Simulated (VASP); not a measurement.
# Ac (Fm-3m) in VASP: a series of runs

Ac is run at these levels: PBEsol; tasks: single point.

Program: VASP 6.6.1. These are calculated values, not measurements. Logs are shortened: lines on timing, memory, paths and dates and some standing lists are left out, and cuts for length are marked.

## (1) The cell of the first run

It takes space group Fm-3m (No. 225, cubic). The conventional cell has a = 5.311 Å, b = 5.311 Å, c = 5.311 Å, α = 90.00°, β = 90.00°, γ = 90.00°. Within 4.9 Å of Ac (site symmetry m-3m) lie 12 Ac at 3.76 Å.

## (2) Single point, PBEsol

INCAR

```
SYSTEM = Ac
ALGO = Normal ; EDIFF = 1E-6
ENCUT = 500 ; GGA = PS
GGA_COMPAT = .False. ; ISIF = 2
ISMEAR = -1 ; LASPH = .True.
LCHARG = .False. ; LMAXMIX = 6
LREAL = .False. ; LWAVE = .False.
NBANDS = 12 ; NELM = 200
PREC = Accurate ; SIGMA = 0.05
```

KPOINTS

```
k-points
0
Gamma
  7 7 7
  0 0 0
```

POSCAR

```
Ac
1.0
    0.0000000000      2.6555000000      2.6555000000
    2.6555000000      0.0000000000      2.6555000000
    2.6555000000      2.6555000000      0.0000000000
Ac
1
Direct
    0.0000000000      0.0000000000      0.0000000000
```

Potentials or basis: VASP PAW PBE potentials, release 64 (Ac).

Started as:

```sh
cat potpaw_PBE.64/Ac/POTCAR > POTCAR
mpirun -np 1 vasp_std > vasp.out
```

OUTCAR:

```text
SYSTEM = Ac
   EDIFF = 1E-6
   ENCUT = 500
   GGA = PS
   ISIF = 2
   ISMEAR = -1
   LASPH = .True.
   LREAL = .False.
   NELM = 200
   PREC = Accurate

 ion  position               nearest neighbor table
   1  0.000  0.000  0.000-

  LATTYP: Found a face centered cubic cell.
 ALAT       =     5.3110000000

  Lattice vectors:

 A1 = (   0.0000000000,   2.6555000000,   2.6555000000)
 A2 = (   2.6555000000,   0.0000000000,   2.6555000000)
 A3 = (   2.6555000000,   2.6555000000,   0.0000000000)

Analysis of symmetry for initial positions (statically):
=====================================================================
 Subroutine PRICEL returns:
 Original cell was already a primitive cell.

 Routine SETGRP: Setting up the symmetry group for a
 face centered cubic supercell.

 Subroutine GETGRP returns: Found 48 space group operations
 (whereof 48 operations were pure point group operations)
 out of a pool of 48 trial point group operations.

The static configuration has the point symmetry O_h .

Analysis of symmetry for dynamics (positions and initial velocities):
=====================================================================
 Subroutine PRICEL returns:
 Original cell was already a primitive cell.

 Routine SETGRP: Setting up the symmetry group for a
 face centered cubic supercell.

 Subroutine GETGRP returns: Found 48 space group operations
 (whereof 48 operations were pure point group operations)
 out of a pool of 48 trial point group operations.

The dynamic configuration has the point symmetry O_h .

 Subroutine INISYM returns: Found 48 space group operations
 (whereof 48 operations are pure point group operations),
 and found     1 'primitive' translations

----------------------------------------------------------------------------------------

                                     Primitive cell

  volume of cell :      37.4515

  direct lattice vectors                    reciprocal lattice vectors
     0.000000000  2.655500000  2.655500000    -0.188288458  0.188288458  0.188288458
     2.655500000  0.000000000  2.655500000     0.188288458 -0.188288458  0.188288458
     2.655500000  2.655500000  0.000000000     0.188288458  0.188288458 -0.188288458

  length of vectors
     3.755444115  3.755444115  3.755444115     0.326125176  0.326125176  0.326125176

  position of ions in fractional coordinates (direct lattice)
     0.000000000  0.000000000  0.000000000

  ion indices of the primitive-cell ions
   primitive index   ion index
                 1           1

----------------------------------------------------------------------------------------

 KPOINTS: k-points

Automatic generation of k-mesh.
 Grid dimensions read from file:
 generate k-points for:    7    7    7

 Generating k-lattice:

  Cartesian coordinates                     Fractional coordinates (reciprocal lattice)
    -0.026898351  0.026898351  0.026898351     0.142857143  0.000000000  0.000000000
     0.026898351 -0.026898351  0.026898351     0.000000000  0.142857143  0.000000000
     0.026898351  0.026898351 -0.026898351     0.000000000  0.000000000  0.142857143

  Length of vectors
     0.046589311  0.046589311  0.046589311

  Shift w.r.t. Gamma in fractional coordinates (k-lattice)
     0.000000000  0.000000000  0.000000000

 Subroutine IBZKPT returns following result:
 ===========================================

 Found     20 irreducible k-points:

 Following reciprocal coordinates:
            Coordinates               Weight
  0.000000  0.000000  0.000000      1.000000
  0.142857  0.000000  0.000000      8.000000
  0.285714  0.000000  0.000000      8.000000
  0.428571  0.000000  0.000000      8.000000
  0.142857  0.142857  0.000000      6.000000
  0.285714  0.142857  0.000000     24.000000
[... 12 lines left out ...]
 -0.428571  0.428571  0.142857     24.000000
 -0.285714  0.428571  0.142857     24.000000
   k-points           NKPTS =     20   k-points in BZ     NKDIM =     20   number of bands    NBANDS=     12
   number of dos      NEDOS =    301   number of ions     NIONS =      1
   total plane-waves  NPLWV =  21952
   dimension x,y,z NGX =    28 NGY =   28 NGZ =   28
   dimension x,y,z NGXF=    56 NGYF=   56 NGZF=   56
   ions per type =               1
   NGX,Y,Z   is equivalent  to a cutoff of  12.40, 12.40, 12.40 a.u.
   NGXF,Y,Z  is equivalent  to a cutoff of  24.79, 24.79, 24.79 a.u.
 SYSTEM =  Ac
   PREC   = accura    normal or accurate (medium, high low for compatibility)
   ISTART =      0    job   : 0-new  1-cont  2-samecut
   ICHARG =      2    charge: 1-file 2-atom 10-const
   ISPIN  =      1    spin polarized calculation?
   LNONCOLLINEAR =      F non collinear calculations
   LSORBIT =      F    spin-orbit coupling
   LASPH  =      T    aspherical Exc in radial PAW
   ENCUT  =  500.0 eV  36.75 Ry    6.06 a.u.   6.85  6.85  6.85*2*pi/ulx,y,z
   NELM   =    200;   NELMIN=  2; NELMDL= -5     # of ELM steps
   EDIFF  = 0.1E-05   stopping-criterion for ELM
   LREAL  =      F    real-space projection
   EDIFFG = 0.1E-04   stopping-criterion for IOM
   NSW    =      0    number of steps for IOM
   IBRION =     -1    ionic relax: 0-MD 1-quasi-New 2-CG
   NFREE  =      0    steps in history (QN), initial steepest desc. (CG)
   ISIF   =      2    stress and relaxation
   ISYM   =      2    0-nonsym 1-usesym 2-fastsym
   POTIM  = 0.5000    time-step for ionic-motion
   TEBEG  =    0.0;   TEEND  =   0.0 temperature during run
   PSTRESS=    0.0 pullay stress
   NELECT =      11.0000    total number of electrons
   NUPDOWN=      -1.0000    fix difference up-down
   EMIN   =  10.00;   EMAX   =-10.00  energy-range for DOS
   EFERMI =   0.00;   METHOD = LEGACY
   ISMEAR =    -1;   SIGMA  =   0.05  broadening in eV -4-tet -1-fermi 0-gaus
   EFERMI_NEDOS =   21; number of points for ismear=-14 and -15
   IALGO  =     38    algorithm
   IMIX   =      4    mixing-type and parameters
     AMIX     =   0.40;   BMIX     =  1.00
     AMIX_MAG =   1.60;   BMIX_MAG =  1.00
  volume/ion in A,a.u.               =      37.45       252.74
  Fermi-wavevector in a.u.,A,eV,Ry     =   1.088218  2.056435 16.112283  1.184219
  Thomas-Fermi vector in A             =   2.224395
   LORBIT       =      0    0 simple, 1 ext, 2 COOP (PROOUT), +10 PAW based schemes
   GGA     = PS    functional components
   LHFCALC =     F    Hartree Fock is set to
   AEXX    =    0.0000 exact exchange contribution
   IVDW    =     0    specifies the selected vdW correction
   LEPSILON=     F    determine dielectric tensor
   LRPA    =     F    only Hartree local field effects (RPA)
 non-spin polarized calculation
  energy-cutoff  :      500.00
  volume of cell :       37.45
 maximum number of plane-waves:       966
   NGX = 13   NGY = 13   NGZ = 13

 number of electron      11.0000001 magnetization

 Free energy of the ion-electron system (eV)
  ---------------------------------------------------
  ext. energy  EPLUGINS =         0.00000000
  ---------------------------------------------------
  free energy    TOTEN  =        -4.48817279 eV

  energy without entropy =       -4.48018125  energy(sigma->0) =       -4.48417702

 E-fermi :   7.5413     XC(G=0): -10.2884

 val. band max:        7.4454178774   @ k =   0.2857   0.1429   0.0000
 cond. band min:       7.5983747372   @ k =  -0.4286   0.2857   0.0000
 fundamental gap:      0.1529568598
 Fermi energy:         7.5412775382

 k-point     1 :       0.0000    0.0000    0.0000
  band No.  band energies     occupation
      1     -27.7895      2.00000
      2      -6.5292      2.00000
      3      -6.5292      2.00000
      4      -6.5292      2.00000
      5       3.2289      2.00000
      6       9.2200      0.00000
      7       9.2200      0.00000
      8       9.2200      0.00000
      9      10.0024      0.00000
     10      11.7179      0.00000
     11      11.7179      0.00000
     12      11.7179      0.00000

 k-point     2 :       0.1429    0.0000    0.0000
  band No.  band energies     occupation
      1     -27.7530      2.00000
      2      -7.0298      2.00000
      3      -6.5843      2.00000
      4      -6.5843      2.00000
      5       3.9977      2.00000
      6       8.2818      0.00000
      7       9.4098      0.00000
      8       9.4098      0.00000
      9      11.0205      0.00000
     10      11.0691      0.00000
     11      11.0691      0.00000
     12      11.7644      0.00000

 k-point     3 :       0.2857    0.0000    0.0000
  band No.  band energies     occupation
      1     -27.6696      2.00000
      2      -7.9746      2.00000
      3      -6.7046      2.00000
      4      -6.7046      2.00000
      5       5.0678      2.00000
      6       8.5032      0.00000
      7       9.3172      0.00000
      8       9.3172      0.00000
      9      10.5299      0.00000
     10      11.1792      0.00000
     11      11.1792      0.00000
     12      13.1319      0.00000

 k-point     4 :       0.4286    0.0000    0.0000
  band No.  band energies     occupation
      1     -27.6011      2.00000
      2      -8.6172      2.00000
      3      -6.7980      2.00000
      4      -6.7980      2.00000
      5       5.1619      2.00000
      6       8.9706      0.00000
      7       8.9706      0.00000
      8       9.7680      0.00000
      9      10.6563      0.00000
     10      11.8721      0.00000
     11      11.8721      0.00000
     12      13.8273      0.00000

 k-point     5 :       0.1429    0.1429    0.0000
  band No.  band energies     occupation
      1     -27.7409      2.00000
      2      -7.0192      2.00000
      3      -6.6900      2.00000
      4      -6.6900      2.00000
      5       4.2796      2.00000
      6       7.8177      0.00791
      7       9.6963      0.00000
      8       9.6963      0.00000
      9       9.8485      0.00000
     10      11.5292      0.00000
     11      12.0665      0.00000
     12      12.0665      0.00000
[... 168 lines left out ...]
      1     -27.6100      2.00000
      2      -8.0753      2.00000
      3      -7.2613      2.00000
      4      -6.9007      2.00000
      5       6.4121      2.00000
      6       7.2004      1.99781
      7       7.9476      0.00059
      8      10.6463      0.00000
      9      10.7814      0.00000
     10      12.1986      0.00000
     11      12.6344      0.00000
     12      12.9580      0.00000

 k-point    18 :      -0.4286    0.2857    0.1429
  band No.  band energies     occupation
      1     -27.5585      2.00000
      2      -8.3228      2.00000
      3      -7.5361      2.00000
      4      -7.0432      2.00000
      5       6.7589      2.00000
      6       7.1871      1.99832
      7       8.5770      0.00000
      8      10.3159      0.00000
      9      11.3437      0.00000
     10      11.9444      0.00000
     11      12.6008      0.00000
     12      13.5359      0.00000

 k-point    19 :      -0.4286    0.4286    0.1429
  band No.  band energies     occupation
      1     -27.5362      2.00000
      2      -8.3258      2.00000
      3      -7.5464      2.00000
      4      -7.2932      2.00000
      5       5.9222      2.00000
      6       6.7283      2.00000
      7       9.3222      0.00000
      8      11.0732      0.00000
      9      11.9506      0.00000
     10      12.1713      0.00000
     11      13.3764      0.00000
     12      13.4531      0.00000

 k-point    20 :      -0.2857    0.4286    0.1429
  band No.  band energies     occupation
      1     -27.5303      2.00000
      2      -8.0731      2.00000
      3      -7.9547      2.00000
      4      -7.2580      2.00000
      5       6.4364      2.00000
      6       7.7295      0.04528
      7       8.8254      0.00000
      8       9.6752      0.00000
      9      11.9091      0.00000
     10      12.0238      0.00000
     11      13.4122      0.00000
     12      13.5703      0.00000

------------------------ aborting loop because EDIFF is reached ----------------------------------------

  FORCE on cell =-STRESS in cart. coord.  units (eV):
  Direction    XX          YY          ZZ          XY          YZ          ZX
  --------------------------------------------------------------------------------------
  -------------------------------------------------------------------------------------
  Total        0.7830744      0.7830744      0.7830744      0.0000000      0.0000000      0.0000000
  in kB       33.4999934     33.4999934     33.4999934      0.0000000      0.0000000      0.0000000
  external PRESSURE =      33.4999934 kB  Pullay stress =       0.0000000 kB

 VOLUME and BASIS-vectors are now :
 -----------------------------------------------------------------------------
  energy-cutoff  :      500.00
  volume of cell :       37.45
      direct lattice vectors                 reciprocal lattice vectors
     0.000000000  2.655500000  2.655500000    -0.188288458  0.188288458  0.188288458
     2.655500000  0.000000000  2.655500000     0.188288458 -0.188288458  0.188288458
     2.655500000  2.655500000  0.000000000     0.188288458  0.188288458 -0.188288458

 POSITION                                       TOTAL-FORCE (eV/Angst)
 -----------------------------------------------------------------------------------
      0.00000      0.00000      0.00000         0.000000     -0.000000     -0.000000
 -----------------------------------------------------------------------------------
    total drift:                                0.000000      0.000000      0.000000

  FREE ENERGIE OF THE ION-ELECTRON SYSTEM (eV)
  ---------------------------------------------------
  free  energy   TOTEN  =        -4.4881727920 eV

  energy  without entropy=       -4.4801812468  energy(sigma->0) =       -4.48417702
```

Wall time 30 s (1 thread of Intel Xeon 8259CL, shared host); peak memory 0.17 GiB.

Results:

| Quantity | Value |
| --- | --- |
| Free energy | -4.4882 eV |
| Pressure | 3.3 GPa |
| Band gap on the k mesh | zero (an odd number of electrons rules out a gap without spin polarisation) |

Levels at points of the mesh, in eV from the Fermi level:
| k point | band 2 | band 3 | band 4 | band 5 | band 6 | band 7 | band 8 | band 9 |
| --- | --- | --- | --- | --- | --- | --- | --- | --- |
| (0.00, 0.00, 0.00) | -14.07 | -14.07 | -14.07 | -4.31 | 1.68 | 1.68 | 1.68 | 2.46 |

Caveat: the cell stands under pressure; the PAW data sets were made with another functional, which shifts forces and pressure a little; spin-orbit coupling is left out, which moves the levels of the heavy elements.

## (3) Single point, PBEsol, non-collinear spin, zero start, spin-orbit coupling

INCAR

```
PREC     = Accurate       # precision mode
ENCUT    = 500            # plane-wave cutoff, eV
EDIFF    = 1E-6           # SCF threshold, eV
ISMEAR   = -1             # smearing method
SIGMA    = 0.05           # smearing width, eV
LREAL    = F              # projectors in reciprocal space
LASPH    = T              # aspherical terms in the spheres
NELM     = 200            # most SCF steps
ALGO     = Normal         # electronic algorithm
ISIF     = 2              # what is computed and relaxed
LWAVE    = F              # write WAVECAR
LCHARG   = F              # write CHGCAR
MAGMOM   = 0 0 0          # initial moments
LORBIT   = 11             # projections on sites
LSORBIT  = T              # spin-orbit coupling
GGA_COMPAT= F            
LORBMOM  = T            
LMAXMIX  = 6              # l up to which the mixer works
GGA      = PS             # functional
NBANDS   = 22             # bands
```

KPOINTS

```
regular mesh
0
Gamma
  7 7 7
```

POSCAR is that of step 2.

Potentials or basis: VASP PAW PBE potentials, release 64 (Ac).

Started as:

```sh
cat potpaw_PBE.64/Ac/POTCAR > POTCAR
mpirun -np 1 vasp_ncl > vasp.out
```

Run time: 1.9 min. Hardware: 1 thread of Intel Xeon 8259CL, shared host; peak memory 0.25 GiB.

It converged, with:

```yaml
Free_energy: -6.3845 eV
Pressure: 3.1 GPa
Net_moment: 0.00 μB per cell
Valence_electrons_inside_the_program's_atomic_spheres: Ac 8.55
```

Moments on the atoms (μB; x, y, z):
```
Ac  0.00 0.00 0.00
```

Caveat: the cell stands under pressure; the PAW data sets were made with another functional, which shifts forces and pressure a little.

The gap in the log of VASP goes by the Fermi energy; the results here count the filled bands.